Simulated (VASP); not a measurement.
Here is a VASP 6.6.1 calculation.

INCAR

```
SYSTEM = K3SO4F
ALGO = Normal ; EDIFF = 1E-7
ENCUT = 520 ; GGA = PE
ISIF = 2 ; ISMEAR = 0
IVDW = 12 ; LASPH = .True.
LCHARG = .False. ; LREAL = .False.
LWAVE = .False. ; NBANDS = 42
NELM = 100 ; PREC = Accurate
SIGMA = 0.01
```

Contents of KPOINTS:

```
k-points
0
Gamma
  4 4 4
  0 0 0
```

Contents of POSCAR:

```
K3SO4F
1.0
    5.4670960000      0.0000000000      0.0000000000
    0.0000000000      5.4670960000      0.0000000000
    0.0000000000      0.0000000000      5.4670960000
K S O F
3 1 4 1
Direct
    0.5000000000      0.0000000000      0.0000000000
    0.0000000000      0.0000000000      0.5000000000
    0.0000000000      0.5000000000      0.0000000000
    0.5000000000      0.5000000000      0.5000000000
    0.3421080000      0.3421080000      0.6578920000
    0.3421080000      0.6578920000      0.3421080000
    0.6578920000      0.3421080000      0.3421080000
    0.6578920000      0.6578920000      0.6578920000
    0.0000000000      0.0000000000      0.0000000000
```

Potentials or basis: VASP PAW PBE potentials, release 64 (K_sv, S, O, F).

The run is started by

```console
$ cat potpaw_PBE.64/K_sv/POTCAR potpaw_PBE.64/S/POTCAR potpaw_PBE.64/O/POTCAR potpaw_PBE.64/F/POTCAR > POTCAR
$ mpirun -np 1 vasp_std > vasp.out
```

Question: Estimate the pressure.

Answer: -1.0 GPa.

Question: Estimate the largest force.

Answer: 0.077 eV/Å.

Forces in eV/Å, atoms in the order of the input:
```
K    0.000  0.000  0.000
K    0.000  0.000  0.000
K    0.000  0.000  0.000
S    0.000  0.000  0.000
O   -0.044 -0.044  0.044
O   -0.044  0.044 -0.044
O    0.044 -0.044 -0.044
O    0.044  0.044  0.044
F    0.000  0.000  0.000
```

Run time: the PBE+D3(BJ) single point behind this (9 atoms in its input) took 43 s (wall time) on one MPI rank of Intel Xeon 6975P-C (Granite Rapids). The host was shared with other jobs.
